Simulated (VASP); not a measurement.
Level of theory: SCAN meta-GGA, VASP's PBE PAW potentials (set 64) (plane waves; VASP). For the first row: Numerical set-up: 520 eV cut-off, 16×16×16 Γ-centred mesh, first-order Methfessel-Paxton smearing of 0.10 eV, potentials Pd.

```json
[
 {"system": "Pd (fcc)", "energy (eV/atom)": "-32.7823"},
 {"system": "Pd atom", "energy (eV/atom)": "-28.4162"}
]
```

Atoms are spin-polarised in a large box without symmetry, with the spin fixed by Hund's rule, and may not be in the lowest state of each functional; no zero-point energy is added.

Q: From the two energies in the table, work out the cohesive energy per atom of Pd at this level.

A: The references average (1×(-28.4162))/1 = -28.4162 eV, so the cohesive energy is -28.4162 − (-32.7823) = 4.366 eV/atom. Measured: 3.930 eV/atom at 0 K (as given by Daniel Mejia-Rodriguez et al., Physical Review B (2018), arXiv:1807.09216; static lattice: zero-point vibration energy added).

The solid is elemental Pd in the fcc structure.
